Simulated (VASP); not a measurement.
# H3CBr (Cmc2_1) in VASP: single point with PBEsol

Aim: the single point of H3CBr with PBEsol.

Everything below comes from runs of VASP 6.6.1. Logs are shortened: lines on timing, memory, paths and dates and some standing lists are left out, and cuts for length are marked.

**1. The cell of the first run**

It takes space group Cmc2_1 (No. 36, orthorhombic). The conventional cell has a = 6.993 Å, b = 5.572 Å, c = 8.082 Å, α = 90.00°, β = 90.00°, γ = 90.00°. Within 1.5 Å of H (site symmetry m) lie 1 C at 1.09 Å. H (site symmetry 1) has 1 C at 1.09 Å within 1.5 Å. Within 1.5 Å of C (site symmetry m) lie 3 H at 1.09 Å. Br (site symmetry m) has 1 C at 1.96 Å and 3 H at 2.51 to 2.52 Å within 2.6 Å.

**2. Single point, PBEsol**

Input file INCAR:

```
PREC = Accurate ; ENCUT = 520
EDIFF = 1E-6 ; ISMEAR = 0
SIGMA = 0.01 ; LREAL = F
LASPH = T ; NELM = 100
ALGO = Normal ; ISIF = 2
LWAVE = F ; LCHARG = F
GGA = PS ; NBANDS = 25
```

Input file KPOINTS:

```
regular mesh
0
Gamma
  6 6 4
```

Input file POSCAR:

```
H3CBr
1.0
    3.4964520000     -2.7857830000      0.0000000000
    3.4964520000      2.7857830000      0.0000000000
    0.0000000000      0.0000000000      8.0822750000
H C Br
6 2 2
Direct
    0.5587100000      0.4412900000      0.8630000000
    0.4412900000      0.5587100000      0.3630000000
    0.2311330000      0.5099340000      0.9990200000
    0.4900660000      0.7688670000      0.9990200000
    0.7688670000      0.4900660000      0.4990200000
    0.5099340000      0.2311330000      0.4990200000
    0.3851600000      0.6148400000      0.9252540000
    0.6148400000      0.3851600000      0.4252540000
    0.1361290000      0.8638710000      0.7534050000
    0.8638710000      0.1361290000      0.2534050000
```

Potentials or basis: VASP PAW PBE potentials, release 64 (H, C, Br).

Launch:

```console
> cat potpaw_PBE.64/H/POTCAR potpaw_PBE.64/C/POTCAR potpaw_PBE.64/Br/POTCAR > POTCAR
> mpirun -np 1 vasp_std > vasp.out
```

OUTCAR:

```text
PREC = Accurate
   ENCUT = 520
   EDIFF = 1E-6
   ISMEAR = 0
   LREAL = F
   LASPH = T
   NELM = 100
   ISIF = 2
   GGA = PS

 ion  position               nearest neighbor table
   1  0.559  0.441  0.863-   7 1.09
   2  0.441  0.559  0.363-   8 1.09
   3  0.231  0.510  0.999-   7 1.09
   4  0.490  0.769  0.999-   7 1.09
   5  0.769  0.490  0.499-   8 1.09
   6  0.510  0.231  0.499-   8 1.09
   7  0.385  0.615  0.925-   1 1.09   3 1.09   4 1.09   9 1.96
   8  0.615  0.385  0.425-   2 1.09   5 1.09   6 1.09  10 1.96
   9  0.136  0.864  0.753-   7 1.96
  10  0.864  0.136  0.253-   8 1.96

  LATTYP: Found a base centered orthorhombic cell.
 ALAT       =     5.5715660000
 B/A-ratio  =     1.2551056561
 C/A-ratio  =     1.4506289614

  Lattice vectors:

 A1 = (  -3.4964520000,  -2.7857830000,   0.0000000000)
 A2 = (   3.4964520000,  -2.7857830000,   0.0000000000)
 A3 = (   0.0000000000,   0.0000000000,   8.0822750000)

Analysis of symmetry for initial positions (statically):
=====================================================================
 Subroutine PRICEL returns:
 Original cell was already a primitive cell.

 Routine SETGRP: Setting up the symmetry group for a
 base centered orthorhombic supercell.

 Subroutine GETGRP returns: Found  4 space group operations
 (whereof  2 operations were pure point group operations)
 out of a pool of  8 trial point group operations.

The static configuration has the point symmetry C_1h.
 The point group associated with its full space group is C_2v.

Analysis of symmetry for dynamics (positions and initial velocities):
=====================================================================
 Subroutine PRICEL returns:
 Original cell was already a primitive cell.

 Routine SETGRP: Setting up the symmetry group for a
 base centered orthorhombic supercell.

 Subroutine GETGRP returns: Found  4 space group operations
 (whereof  2 operations were pure point group operations)
 out of a pool of  8 trial point group operations.

The dynamic configuration has the point symmetry C_1h.
 The point group associated with its full space group is C_2v.

 Subroutine INISYM returns: Found  4 space group operations
 (whereof  2 operations are pure point group operations),
 and found     1 'primitive' translations

----------------------------------------------------------------------------------------

                                     Primitive cell

  volume of cell :     157.4485

  direct lattice vectors                    reciprocal lattice vectors
     3.496452000 -2.785783000  0.000000000     0.143002106 -0.179482752  0.000000000
     3.496452000  2.785783000  0.000000000     0.143002106  0.179482752  0.000000000
     0.000000000  0.000000000  8.082275000     0.000000000  0.000000000  0.123727540

  length of vectors
     4.470543984  4.470543984  8.082275000     0.229485644  0.229485644  0.123727540

  position of ions in fractional coordinates (direct lattice)
     0.558710000  0.441290000  0.863000000
     0.441290000  0.558710000  0.363000000
     0.231133000  0.509934000  0.999020000
     0.490066000  0.768867000  0.999020000
     0.768867000  0.490066000  0.499020000
     0.509934000  0.231133000  0.499020000
     0.385160000  0.614840000  0.925254000
     0.614840000  0.385160000  0.425254000
     0.136129000  0.863871000  0.753405000
     0.863871000  0.136129000  0.253405000

  ion indices of the primitive-cell ions
   primitive index   ion index
                 1           1
                 2           2
                 3           3
                 4           4
                 5           5
                 6           6
                 7           7
                 8           8
                 9           9
                10          10

----------------------------------------------------------------------------------------

 KPOINTS: regular mesh

Automatic generation of k-mesh.
 Grid dimensions read from file:
 generate k-points for:    6    6    4

 Generating k-lattice:

  Cartesian coordinates                     Fractional coordinates (reciprocal lattice)
     0.023833684 -0.029913792  0.000000000     0.166666667  0.000000000  0.000000000
     0.023833684  0.029913792  0.000000000     0.000000000  0.166666667  0.000000000
     0.000000000  0.000000000  0.030931885     0.000000000  0.000000000  0.250000000

  Length of vectors
     0.038247607  0.038247607  0.030931885

  Shift w.r.t. Gamma in fractional coordinates (k-lattice)
     0.000000000  0.000000000  0.000000000

 Subroutine IBZKPT returns following result:
 ===========================================

 Found     39 irreducible k-points:

 Following reciprocal coordinates:
            Coordinates               Weight
  0.000000  0.000000  0.000000      1.000000
  0.166667 -0.000000  0.000000      4.000000
  0.333333 -0.000000  0.000000      4.000000
  0.500000  0.000000  0.000000      2.000000
  0.166667  0.166667  0.000000      2.000000
  0.333333  0.166667  0.000000      4.000000
[... 16 lines left out ...]
  0.333333  0.333333  0.250000      4.000000
  0.500000  0.333333  0.250000      8.000000
 [... further k-points ...]
   k-points           NKPTS =     39   k-points in BZ     NKDIM =     39   number of bands    NBANDS=     25
   number of dos      NEDOS =    301   number of ions     NIONS =     10
   total plane-waves  NPLWV =  77760
   dimension x,y,z NGX =    36 NGY =   36 NGZ =   60
   dimension x,y,z NGXF=    72 NGYF=   72 NGZF=  120
   ions per type =               6   2   2
   NGX,Y,Z   is equivalent  to a cutoff of  13.39, 13.39, 12.34 a.u.
   NGXF,Y,Z  is equivalent  to a cutoff of  26.77, 26.77, 24.68 a.u.
 SYSTEM =  unknown system
   PREC   = accura    normal or accurate (medium, high low for compatibility)
   ISTART =      0    job   : 0-new  1-cont  2-samecut
   ICHARG =      2    charge: 1-file 2-atom 10-const
   ISPIN  =      1    spin polarized calculation?
   LNONCOLLINEAR =      F non collinear calculations
   LSORBIT =      F    spin-orbit coupling
   LASPH  =      T    aspherical Exc in radial PAW
   ENCUT  =  520.0 eV  38.22 Ry    6.18 a.u.   8.31  8.31 15.03*2*pi/ulx,y,z
   NELM   =    100;   NELMIN=  2; NELMDL= -5     # of ELM steps
   EDIFF  = 0.1E-05   stopping-criterion for ELM
   LREAL  =      F    real-space projection
   EDIFFG = 0.1E-04   stopping-criterion for IOM
   NSW    =      0    number of steps for IOM
   IBRION =     -1    ionic relax: 0-MD 1-quasi-New 2-CG
   NFREE  =      0    steps in history (QN), initial steepest desc. (CG)
   ISIF   =      2    stress and relaxation
   ISYM   =      2    0-nonsym 1-usesym 2-fastsym
   POTIM  = 0.5000    time-step for ionic-motion
   TEBEG  =    0.0;   TEEND  =   0.0 temperature during run
   PSTRESS=    0.0 pullay stress
   NELECT =      28.0000    total number of electrons
   NUPDOWN=      -1.0000    fix difference up-down
   EMIN   =  10.00;   EMAX   =-10.00  energy-range for DOS
   EFERMI =   0.00;   METHOD = LEGACY
   ISMEAR =     0;   SIGMA  =   0.01  broadening in eV -4-tet -1-fermi 0-gaus
   EFERMI_NEDOS =   21; number of points for ismear=-14 and -15
   IALGO  =     38    algorithm
   IMIX   =      4    mixing-type and parameters
     AMIX     =   0.40;   BMIX     =  1.00
     AMIX_MAG =   1.60;   BMIX_MAG =  1.00
  volume/ion in A,a.u.               =      15.74       106.25
  Fermi-wavevector in a.u.,A,eV,Ry     =   0.920622  1.739723 11.531548  0.847545
  Thomas-Fermi vector in A             =   2.045948
   LORBIT       =      0    0 simple, 1 ext, 2 COOP (PROOUT), +10 PAW based schemes
   GGA     = PS    functional components
   LHFCALC =     F    Hartree Fock is set to
   AEXX    =    0.0000 exact exchange contribution
   IVDW    =     0    specifies the selected vdW correction
   LEPSILON=     F    determine dielectric tensor
   LRPA    =     F    only Hartree local field effects (RPA)
 non-spin polarized calculation
 Gauss-broadening in eV      SIGMA  =   0.01
  energy-cutoff  :      520.00
  volume of cell :      157.45
 maximum number of plane-waves:      4264
 NGX is ok and might be reduce to    36
   NGX = 17   NGY = 17   NGZ = 31

 number of electron      28.0000002 magnetization

 Free energy of the ion-electron system (eV)
  ---------------------------------------------------
  ext. energy  EPLUGINS =         0.00000000
  ---------------------------------------------------
  free energy    TOTEN  =       -44.23954287 eV

  energy without entropy =      -44.23954287  energy(sigma->0) =      -44.23954287

 E-fermi :  -2.4121     XC(G=0):  -7.0486

 val. band max:       -2.4624731048   @ k =   0.0000   0.0000   0.0000
 cond. band min:       2.0261446562   @ k =  -0.1667   0.1667   0.0000
 fundamental gap:      4.4886177610
 Fermi energy:        -2.4121400430

 k-point     1 :       0.0000    0.0000    0.0000
  band No.  band energies     occupation
      1     -16.6338      2.00000
      2     -16.4903      2.00000
      3     -12.7149      2.00000
      4     -12.4851      2.00000
      5      -6.6298      2.00000
      6      -6.3571      2.00000
[... 17 lines left out ...]
     24       7.7167      0.00000
     25       8.4420      0.00000

 k-point     2 :       0.1667   -0.0000    0.0000
  band No.  band energies     occupation
      1     -16.6071      2.00000
      2     -16.4816      2.00000
      3     -12.7095      2.00000
      4     -12.5148      2.00000
      5      -6.7119      2.00000
      6      -6.4534      2.00000
[... 17 lines left out ...]
     24       7.4749      0.00000
     25       8.3227      0.00000

 k-point     3 :       0.3333   -0.0000    0.0000
  band No.  band energies     occupation
      1     -16.5456      2.00000
      2     -16.4711      2.00000
      3     -12.6929      2.00000
      4     -12.5827      2.00000
      5      -6.8576      2.00000
      6      -6.6550      2.00000
[... 552 lines left out ...]
 k-point    23 :       0.3333    0.3333    0.2500
  band No.  band energies     occupation
      1     -16.5105      2.00000
      2     -16.4458      2.00000
      3     -12.6332      2.00000
      4     -12.5787      2.00000
      5      -6.8186      2.00000
      6      -6.6816      2.00000
[... 17 lines left out ...]
     24       7.8048      0.00000
     25       8.3983      0.00000

 k-point    24 :       0.5000    0.3333    0.2500
  band No.  band energies     occupation
      1     -16.4821      2.00000
      2     -16.4370      2.00000
      3     -12.6296      2.00000
      4     -12.6081      2.00000
      5      -6.8869      2.00000
      6      -6.7005      2.00000
[... 17 lines left out ...]
     24       7.9988      0.00000
     25       8.4661      0.00000

 [... further k-points ...]
[... 5 lines left out ...]
  --------------------------------------------------------------------------------------
  -------------------------------------------------------------------------------------
  Total        0.0434581     -0.4664011     -0.5737801      0.0000000      0.0000000      0.0000000
  in kB        0.4422248     -4.7460427     -5.8387192      0.0000000      0.0000000      0.0000000
  external PRESSURE =      -3.3808457 kB  Pullay stress =       0.0000000 kB

 VOLUME and BASIS-vectors are now :
 -----------------------------------------------------------------------------
  energy-cutoff  :      520.00
  volume of cell :      157.45
      direct lattice vectors                 reciprocal lattice vectors
     3.496452000 -2.785783000  0.000000000     0.143002106 -0.179482752  0.000000000
     3.496452000  2.785783000  0.000000000     0.143002106  0.179482752  0.000000000
     0.000000000  0.000000000  8.082275000     0.000000000  0.000000000  0.123727540

 POSITION                                       TOTAL-FORCE (eV/Angst)
 -----------------------------------------------------------------------------------
      3.49645     -0.32711      6.97500         0.000000     -0.179758     -0.114775
      3.49645      0.32711      2.93387         0.000000      0.179758     -0.114775
      2.59111      0.77668      8.07435        -0.129816      0.033501      0.073940
      4.40180      0.77668      8.07435         0.129816      0.033501      0.073940
      4.40180     -0.77668      4.03322         0.129816     -0.033501      0.073940
      2.59111     -0.77668      4.03322        -0.129816     -0.033501      0.073940
      3.49645      0.63984      7.47816         0.000000      0.275275     -0.182319
      3.49645     -0.63984      3.43702         0.000000     -0.275275     -0.182319
      3.49645      2.02733      6.08923         0.000000     -0.171912      0.149213
      3.49645     -2.02733      2.04809         0.000000      0.171912      0.149213
 -----------------------------------------------------------------------------------
    total drift:                                0.000000     -0.000000     -0.000389

  FREE ENERGIE OF THE ION-ELECTRON SYSTEM (eV)
  ---------------------------------------------------
  free  energy   TOTEN  =       -44.2395428750 eV

  energy  without entropy=      -44.2395428750  energy(sigma->0) =      -44.23954287
```

It took 2.7 min on 1 thread of Intel Xeon 8481C, shared host; peak memory 0.34 GiB.

What came out:

```
Free energy            : -44.2395 eV
Pressure               : -0.3 GPa
Largest force          : 0.330 eV/Å
Band gap on the k mesh : 4.49 eV (least direct gap 4.55 eV)
```

Forces in eV/Å, atoms in the order of the input:
```
H    0.000 -0.180 -0.115
H    0.000  0.180 -0.115
H   -0.130  0.034  0.074
H    0.130  0.034  0.074
H    0.130 -0.034  0.074
H   -0.130 -0.034  0.074
C    0.000  0.275 -0.182
C    0.000 -0.275 -0.182
Br   0.000 -0.172  0.149
Br   0.000  0.172  0.149
```

Caveat: this functional lacks dispersion, which holds the molecules together, so the pressure and a relaxed volume are unreliable; the PAW data sets were made with another functional, which shifts forces and pressure a little.
